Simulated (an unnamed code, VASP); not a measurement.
# Cross-check of Ga24NO35 between VASP and the unnamed code, part 2 of 2

Aim: how closely do two programs agree when they are given the same cell, functional and k mesh?  The structure shown is the end of the VASP relaxation below.

VASP 6.6.1 and the unnamed code.

So far: The structure; VASP: relaxation, PBEsol.

## Step 3: unnamed code: single point, PBEsol

Level of this step: the unnamed code beside VASP: Kohn-Sham DFT, plane waves, PBEsol (unnamed code).

The unnamed code runs on its default PAW (the set named soft_2) files.

The same cell, functional, mesh and smearing now go to the unnamed code, which takes its cutoff from its data sets.

File input.yaml:

```yaml
crystal:
  lattice:
    - [4.77918845, 1.53540418, 5.69890877]
    - [14.33756536, -4.60621255, 17.09672631]
    - [12.34925815, 0.0, 0.01287057]
  atoms:
    - { symbol: Ga, position: [0.34498856, 0.11399075, 0.99919423] }
    - { symbol: Ga, position: [0.34269072, 0.44627056, 0.99923574] }
    - { symbol: Ga, position: [0.84228312, 0.28058386, 0.499836] }
    - { symbol: Ga, position: [0.3425295, 0.78001207, 0.99914006] }
    - { symbol: Ga, position: [0.84298086, 0.61335227, 0.50118961] }
    - { symbol: Ga, position: [0.84458471, 0.94726386, 0.49862092] }
    - { symbol: Ga, position: [0.16203865, 0.05352788, 0.49848397] }
    - { symbol: Ga, position: [0.1615881, 0.38574955, 0.50122997] }
    - { symbol: Ga, position: [0.65428354, 0.21792364, 0.00502018] }
    - { symbol: Ga, position: [0.15849417, 0.72069947, 0.50016057] }
    - { symbol: Ga, position: [0.65926994, 0.55184382, 0.00189506] }
    - { symbol: Ga, position: [0.65822492, 0.88558364, 0.00212191] }
    - { symbol: Ga, position: [0.10142459, 0.03260154, 0.8077763] }
    - { symbol: Ga, position: [0.10184209, 0.36535815, 0.80944058] }
    - { symbol: Ga, position: [0.60407576, 0.2007812, 0.30609877] }
    - { symbol: Ga, position: [0.10193357, 0.69955553, 0.8081751] }
    - { symbol: Ga, position: [0.60329537, 0.5338778, 0.30712196] }
    - { symbol: Ga, position: [0.60361746, 0.86780902, 0.30568244] }
    - { symbol: Ga, position: [0.39950516, 0.13256074, 0.69524235] }
    - { symbol: Ga, position: [0.40006486, 0.46608504, 0.69429809] }
    - { symbol: Ga, position: [0.90979808, 0.29445964, 0.18953516] }
    - { symbol: Ga, position: [0.39776915, 0.80039412, 0.69376533] }
    - { symbol: Ga, position: [0.90019288, 0.63213555, 0.19308714] }
    - { symbol: Ga, position: [0.88618336, 0.96957803, 0.18919777] }
    - { symbol: "N", position: [0.36922556, 0.12192587, 0.13107621] }
    - { symbol: O, position: [0.3673191, 0.45912097, 0.12972204] }
    - { symbol: O, position: [0.87544971, 0.29113013, 0.63059505] }
    - { symbol: O, position: [0.38047228, 0.78881232, 0.12923113] }
    - { symbol: O, position: [0.87287881, 0.62426289, 0.63244917] }
    - { symbol: O, position: [0.86902728, 0.95673327, 0.63504719] }
    - { symbol: O, position: [0.11999338, 0.0395925, 0.37780881] }
    - { symbol: O, position: [0.12909103, 0.37608611, 0.36919868] }
    - { symbol: O, position: [0.63388859, 0.2090458, 0.8658738] }
    - { symbol: O, position: [0.12986359, 0.70957836, 0.36844503] }
    - { symbol: O, position: [0.62837957, 0.54148211, 0.86989611] }
    - { symbol: O, position: [0.62644713, 0.87506732, 0.87071254] }
    - { symbol: O, position: [0.2219217, 0.07299756, 0.60767382] }
    - { symbol: O, position: [0.21847482, 0.40703552, 0.60914096] }
    - { symbol: O, position: [0.70396782, 0.24359274, 0.10697769] }
    - { symbol: O, position: [0.2231143, 0.73902893, 0.60869822] }
    - { symbol: O, position: [0.71976456, 0.57327978, 0.1074408] }
    - { symbol: O, position: [0.73486228, 0.90059181, 0.10665541] }
    - { symbol: O, position: [0.27989846, 0.09300906, 0.89490334] }
    - { symbol: O, position: [0.27674033, 0.4270268, 0.89304373] }
    - { symbol: O, position: [0.77393012, 0.26246689, 0.39439868] }
    - { symbol: O, position: [0.28398217, 0.75799253, 0.89294541] }
    - { symbol: O, position: [0.78250626, 0.59324377, 0.3934449] }
    - { symbol: O, position: [0.78913169, 0.9245106, 0.39394562] }
    - { symbol: O, position: [0.44376086, 0.14849848, 0.38991051] }
    - { symbol: O, position: [0.44356764, 0.48175255, 0.39101705] }
    - { symbol: O, position: [0.9352728, 0.31788041, 0.88026947] }
    - { symbol: O, position: [0.44905949, 0.81336149, 0.39085192] }
    - { symbol: O, position: [0.94517297, 0.64736197, 0.88638828] }
    - { symbol: O, position: [0.95669689, 0.97751565, 0.88001681] }
    - { symbol: O, position: [0.063161, 0.01590451, 0.11486678] }
    - { symbol: O, position: [0.04679956, 0.35423283, 0.11369279] }
    - { symbol: O, position: [0.55895514, 0.18488136, 0.61199044] }
    - { symbol: O, position: [0.05827042, 0.6842085, 0.11236562] }
    - { symbol: O, position: [0.55604356, 0.51967022, 0.60991944] }
    - { symbol: O, position: [0.5579178, 0.85218158, 0.61110286] }
total_charge: -1
hamiltonian:
  xc: pbesol
  pseudopotentials: { kind: paw }
kpoints:
  mp_grid: { grid: [4, 2, 1] }
scf:
  occupations: { method: gaussian, width: 0.05 }
  n_extra_bands: 19
output:
  forces: true
  eigenvalues: true
```

Launch:

```bash
$ dft run input.yaml --threads 8 --pin off --max-ram 18432MiB --backend cpu --events-out ev --progress --plain --runs-dir out
```

Numbers of over 12 decimals in the logs are rounded to 6 here.

The program printed:

```text
basis.fft_grid_basis auto: the FFT boxes are laid along the combinations [[1, 0, 0], [-3, 1, 0], [-1, 0, 1]] of the cell's own vectors, 7.594, 9.212 and 9.591 Å long. The dense box has 54×64×72 points. Along the cell's own vectors, as sized, it would have 54×160×90, 3.12 times as many. basis.fft_grid_basis: typed keeps the cell's own vectors: state it where this run's energies or levels are differenced outside the engine with another run's, or held beside a run that keeps those vectors.
scf.n_extra_bands = 19 over 264 filled bands (N_el = 528.0): the run solves 283 bands
Engine: dft, aarch64-unknown-linux-gnu
Pseudopotentials: kind: paw
Pseudopotential: Ga, paw, valence charge 13, recommended cutoff 420 eV (normal), Ga.paw
Pseudopotential: N, paw, valence charge 5, recommended cutoff 420 eV (normal), N.paw
Pseudopotential: O, paw, valence charge 6, recommended cutoff 420 eV (normal), O.paw
Functional definition: PBEsol
  exchange = pbesol_x
  correlation = pbesol_c
Crystal: 60 atoms, lattice volume = 647.779 Å³
Basis set: ecut = 420 eV, 12649 PW (Γ), FFT grids on a1, −3a1+a2, −a1+a3, exchange–correlation on 108×128×144 points (8 copies of the dense FFT grid, shifted against one another)
Bands: 283, of which v1, the nominal top of the filled ones, is band 264 counted from 1 (263 counted from 0)
Symmetry: 1 space group operations
Space group: P1 (ITA 1), of the structure as read, at distance tolerance 8.7e-5 Å
k-points: 6 of 8 (time reversal used)
Non-local potential: Ga, projectors of the file, l = 0: 2, l = 1: 2, l = 2: 3, l = 3: 1
Non-local potential: N, projectors of the file, l = 0: 2, l = 1: 2, l = 2: 1
Non-local potential: O, projectors of the file, l = 0: 2, l = 1: 2, l = 2: 1
PAW form: soft (Blöchl's): semilocal exchange-correlation on the pseudo side does not see the compensation charge
PAW frozen core: Ga, regenerated for the run's functional, and the local potential with it (the file was generated under x = pbe(κ = 0.804, μ = 0.219515), c = pbe(β = 0.066725))
PAW frozen core: N, regenerated for the run's functional, and the local potential with it (the file was generated under x = pbe(κ = 0.804, μ = 0.219515), c = pbe(β = 0.066725))
PAW frozen core: O, regenerated for the run's functional, and the local potential with it (the file was generated under x = pbe(κ = 0.804, μ = 0.219515), c = pbe(β = 0.066725))
PAW one-centre angular grid: Ga, 590 points (default); XC on 64 Gauss nodes
PAW one-centre angular grid: N, 110 points (default); XC on 64 Gauss nodes
PAW one-centre angular grid: O, 110 points (default); XC on 64 Gauss nodes
Initial density: superposition of atomic densities (neutral atoms scaled as one to the charged cell's electrons: chi_scale 0, normalization atom), corrected by the library's trained network
Initial wavefunctions: pseudopotential atomic-orbital guess
Functional: x = pbesol(κ = 0.804, μ = 0.123457), c = pbesol(β = 0.046)
SCF iter   1: F=—  HF=-109858.058738 eV  |F-HF|=—  |Δ(HF+E_count)|=         —  Δρ=2.09e-2  dr2=2.01e0  ethr=1.77e-3  ⟨swp⟩=5.3  Hψ=6137  notcnv=0  defer=20
preconditioner: auto → Resta (q_TF=auto, 2.637 Å⁻¹)  ε∞=6.1  [insulator: Δε(μ)=0.777 eV  Ē_g=14.833 eV  σ=0.050 eV  W_gap=1.00  n_scr=202 (ndim 8)  ℏωp=33.5 eV  f_vac=0.014  D(μ)=0.00/eV (n_scr^D=0)  ε∞_Penn≈6.1]
SCF iter   2: F=—  HF=-109857.448172 eV  |F-HF|=—  |Δ(HF+E_count)|=   6.11e-1  Δρ=4.44e-3  dr2=1.10e-1  ethr=3.81e-4  ⟨swp⟩=3.0  Hψ=3730  notcnv=0  defer=80
SCF iter   3: F=—  HF=-109857.420677 eV  |F-HF|=—  |Δ(HF+E_count)|=   2.75e-2  Δρ=2.06e-3  dr2=3.59e-2  ethr=2.08e-5  ⟨swp⟩=2.0  Hψ=2992  notcnv=0  defer=80
SCF iter   4: F=—  HF=-109857.413040 eV  |F-HF|=—  |Δ(HF+E_count)|=   7.64e-3  Δρ=8.74e-4  dr2=4.83e-3  ethr=6.79e-6  ⟨swp⟩=2.0  Hψ=2992  notcnv=0  defer=80
SCF iter   5: F=—  HF=-109857.412744 eV  |F-HF|=—  |Δ(HF+E_count)|=   2.97e-4  Δρ=4.00e-4  dr2=9.89e-4  ethr=9.15e-7  ⟨swp⟩=2.0  Hψ=3486  notcnv=0  defer=80
SCF iter   6: F=—  HF=-109857.412754 eV  |F-HF|=—  |Δ(HF+E_count)|=   1.03e-5  Δρ=1.42e-4  dr2=1.60e-4  ethr=1.87e-7  ⟨swp⟩=2.0  Hψ=3024  notcnv=0  defer=80
SCF iter   7: F=—  HF=-109857.412739 eV  |F-HF|=—  |Δ(HF+E_count)|=   1.49e-5  Δρ=4.10e-5  dr2=1.16e-5  ethr=3.04e-8  ⟨swp⟩=2.0  Hψ=3025  notcnv=0  defer=80
SCF iter   8: F=—  HF=-109857.412446 eV  |F-HF|=—  |Δ(HF+E_count)|=   2.93e-4  Δρ=1.28e-5  dr2=1.15e-6  ethr=2.19e-9  ⟨swp⟩=2.0  Hψ=3036  notcnv=0  defer=80
SCF iter   9: F=—  HF=-109857.412446 eV  |F-HF|=—  |Δ(HF+E_count)|=   2.34e-7  Δρ=8.27e-6  dr2=3.46e-7  ethr=2.18e-10  ⟨swp⟩=2.0  Hψ=3201  notcnv=0  defer=80
SCF iter  10: F=-109857.412446 eV  HF=-109857.412446 eV  |F-HF|=4.60e-9  |Δ(HF+E_count)|=   7.25e-8  Δρ=1.54e-6  dr2=1.77e-8  ethr=1.89e-11  ⟨swp⟩=7.3  Hψ=7377  notcnv=0
SCF 1 converged in 10 iterations: F = -109857.412446 eV  dr2 = 1.77e-8
  greatest PAW one-centre occupation: 0.998 electrons in one spin orbital (limit 2), on the Ga atom at site 9 (counted from 0), in its partial waves of l = 2
SCF converged after 10 iterations
Free energy (F): -109857.412446 eV
Harris-Foulkes:  -109857.412446 eV  (|F-HF|=4.60e-9)
Internal energy: -109857.412446 eV  (E = F + TS)
E sigma→0 (E₀):  -109857.412446 eV
Fermi energy:    9.467319 eV
--- Per-component energies (eV) ---
  E_band       = -818.526619
  E_kinetic    = 9036.719852
  E_local      = -54990.667453  (includes V_loc(G=0)·N_el)
  E_nonlocal   = 12149.994353
  E_hartree    = 24594.712813
  E_xc         = -4216.433912
  E_vxc        = -4703.715390  (∫ρ·V_xc dr)
  E_paw        = -52457.398240  (= ΣΔE_a)
  E_vpaw       = -11500.355525  (= ΣTr[D̂ρ^β])
  E_aug_tail   = 0.083423  (compensation charges beyond the density's cutoff)
  E_ewald      = -43996.397925
  E_core_change = 21.974643  (= ΣΔE_core)
  E_smearing   = -0.000000  (= −TS)
  E_closure    = -0.000000  (closes the sum)
  E_deformation_potential = -16.691957  (in the stress; not in F)
  Σ components = -109857.412446   (vs F -109857.412446, Δ=0.00e0)
--- Forces (eV/Å), atoms counted from 1 ---
  atom   1  Ga     0.32298635    -0.00790194     0.20762203
  atom   2  Ga     0.03758775     0.02052398     0.16269839
  atom   3  Ga     0.00303773     0.02857708     0.19160747
  atom   4  Ga     0.06318032    -0.02466393     0.17280215
  atom   5  Ga     0.05102228    -0.02427256     0.21422641
  atom   6  Ga     0.03035617    -0.02063066     0.19039802
  atom   7  Ga    -0.03080529    -0.01377257    -0.17679179
  atom   8  Ga    -0.03578601     0.03342288    -0.16272607
  atom   9  Ga     0.02295332    -0.00732636    -0.19425638
  atom  10  Ga    -0.05569905    -0.00050326    -0.17268629
  atom  11  Ga    -0.03848371     0.03064104    -0.20975883
  atom  12  Ga     0.01060667    -0.02071420    -0.21248207
  atom  13  Ga     0.08030548     0.01254033    -0.07011777
  atom  14  Ga     0.07421024    -0.02580374    -0.04575781
  atom  15  Ga     0.08938857    -0.00524224    -0.04904907
  atom  16  Ga     0.11335841    -0.00577913    -0.04091261
  atom  17  Ga     0.10198136    -0.01141201    -0.04167046
  atom  18  Ga     0.09776023     0.00883722    -0.04002257
  atom  19  Ga    -0.08907534    -0.00274290     0.06325552
  atom  20  Ga    -0.11335176     0.00628462     0.03048843
  atom  21  Ga    -0.22571193     0.12796718     0.02159276
  atom  22  Ga    -0.11431029     0.01464541     0.03649725
  atom  23  Ga    -0.14494068    -0.00461992     0.05860950
  atom  24  Ga    -0.23883099    -0.13627853     0.02071498
[...]
atom  53  O      0.21566547     0.00375863     0.24991789
  atom  54  O      0.25010788     0.03997985     0.29014729
  atom  55  O     -0.24120109     0.00496656    -0.15659860
  atom  56  O     -0.22538813    -0.00025724    -0.15128896
  atom  57  O     -0.21859743    -0.02196095    -0.25693026
  atom  58  O     -0.22705676     0.00832134    -0.25690780
  atom  59  O     -0.20175951     0.00100483    -0.25052573
  atom  60  O     -0.21951398     0.01688438    -0.24778162
  max |Σ_I F_I| component: 1.41e-5 eV/Å
--- Band table (eV; the first three rows and the last of 6) ---
  k-point 0: bands = [... 260 lower, 7.5942, 7.6081, 7.7270, 9.2347, 9.6941, 12.4403, 12.6066, 12.9405, ... 15 higher]
  k-point 1: bands = [... 260 lower, 7.6218, 7.6870, 7.7287, 9.2384, 11.0675, 11.0846, 12.9242, 12.9471, ... 15 higher]
  k-point 2: bands = [... 260 lower, 7.5406, 7.6257, 7.6801, 9.1992, 11.1782, 12.0859, 12.1372, 12.6289, ... 15 higher]
  k-point 5: bands = [... 260 lower, 7.4751, 7.6098, 7.6629, 9.1770, 11.8791, 12.0823, 12.1140, 12.2778, ... 15 higher]
```

It took 47 s on 8 threads of Arm Neoverse N1, shared host; peak memory 4.1 GiB.

## Step 4: Side by side

Known differences besides the PAW data sets themselves: the data sets hold 528 valence electrons in the unnamed code (default PAW (the set named soft_2) files) and 288 in VASP; the cutoff is 420 eV in the unnamed code and 400 eV in VASP (PREC = Normal, projectors in real space); the unnamed code makes its cores anew for this functional, VASP keeps those of its PBE data sets; VASP leaves aspherical gradient terms in its spheres out (LASPH is not set), the unnamed code keeps them. Total energies have different zeros and are not compared.

Both answers:

| quantity | unnamed code | VASP | difference |
| --- | --- | --- | --- |
| gap on the k mesh (eV) | 0.456 | 0.472 | -0.017 |

At this near-relaxed geometry the largest component of a force difference is 347 meV/Å.

## Step 5: Further runs

The difference is large enough to ask for its cause, so further runs change the set-up of one program at a time, as the table lists.

| run | r.m.s. force difference (meV/Å) |
| --- | --- |
| as above | 158 |
| cores kept as stored, as VASP does, whose cores stay as stored | 156 |

The further unnamed-code run took 58 s on 8 threads of Arm Neoverse N1, shared host.

## Step 6: Outcome

```
r.m.s. force difference (single point, PBEsol) : 158 meV/Å
```

In words: The r.m.s. force difference is 158 meV/Å (single point, PBEsol), beyond the 12 meV/Å picked in this series as the mark of a large difference. For single point, PBEsol: no further run halves the r.m.s. force difference; only the unnamed code's side was varied. 2 further runs on this material are not shown. How closely two codes agree says nothing of how well the functional describes the real material.

[Lines on the potential files, build, host, timing and source positions are cut from VASP's logs without a mark.]

[Logs are printed without paths, hosts, clocks, repeated set-up lines and the standing remarks that a program may print on its own settings, such as how far it seeks lower states.]

[Hosts, paths, dates, database ids (printed as entryN), source tags and the programs' standing remarks are cut or masked in the printed files.]
